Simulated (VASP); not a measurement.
YF3, 16 atoms in the cell. Symmetry: Pnma, No. 62, orthorhombic system. Conventional cell: a = 6.388 Å, b = 6.856 Å, c = 4.355 Å, α = 90.00°, β = 90.00°, γ = 90.00°. Around Y (site symmetry m) lie 9 F at 2.29 to 2.48 Å. Around F (site symmetry 1) lie 3 Y at 2.29 to 2.30 Å and 5 F at 2.51 to 2.58 Å. F (site symmetry m) is surrounded by 3 Y at 2.30 to 2.48 Å and 2 F at 2.58 Å. The cell is a database's computed one.

| Quantity | Value |
| --- | --- |
| Program | VASP 6.6.1 |
| Task | electric field gradients |
| Functional | PBE |
| Potentials or basis | VASP PAW PBE potentials, release 64 (Y_sv, F) |
| Cutoff | 520 eV |
| k mesh | 3 × 3 × 5 |
| Occupations | fermi-dirac, width 0.02 eV |
| Spin | no spin polarisation |
| Dipole correction | no |
| Further INCAR settings | LREAL = Auto; ALGO = Fast; EDIFF = 1e-08; NBANDS = 78 |

Potentials or basis: VASP PAW PBE potentials, release 64 (Y_sv, F).

Launch:

```console
$ cat potpaw_PBE.64/Y_sv/POTCAR potpaw_PBE.64/F/POTCAR > POTCAR
$ mpirun -np 1 vasp_std > vasp.out
```

Hardware: 1 thread of Intel(R) Xeon(R) 6975P-C (Granite Rapids) (shared host).

Q: How long does it take, and how much memory?

A: Run time: 6.8 min on 1 thread of Intel(R) Xeon(R) 6975P-C (Granite Rapids), on a shared host, peak memory 0.36 GiB. Counts: scf iterations 46, k points 12.
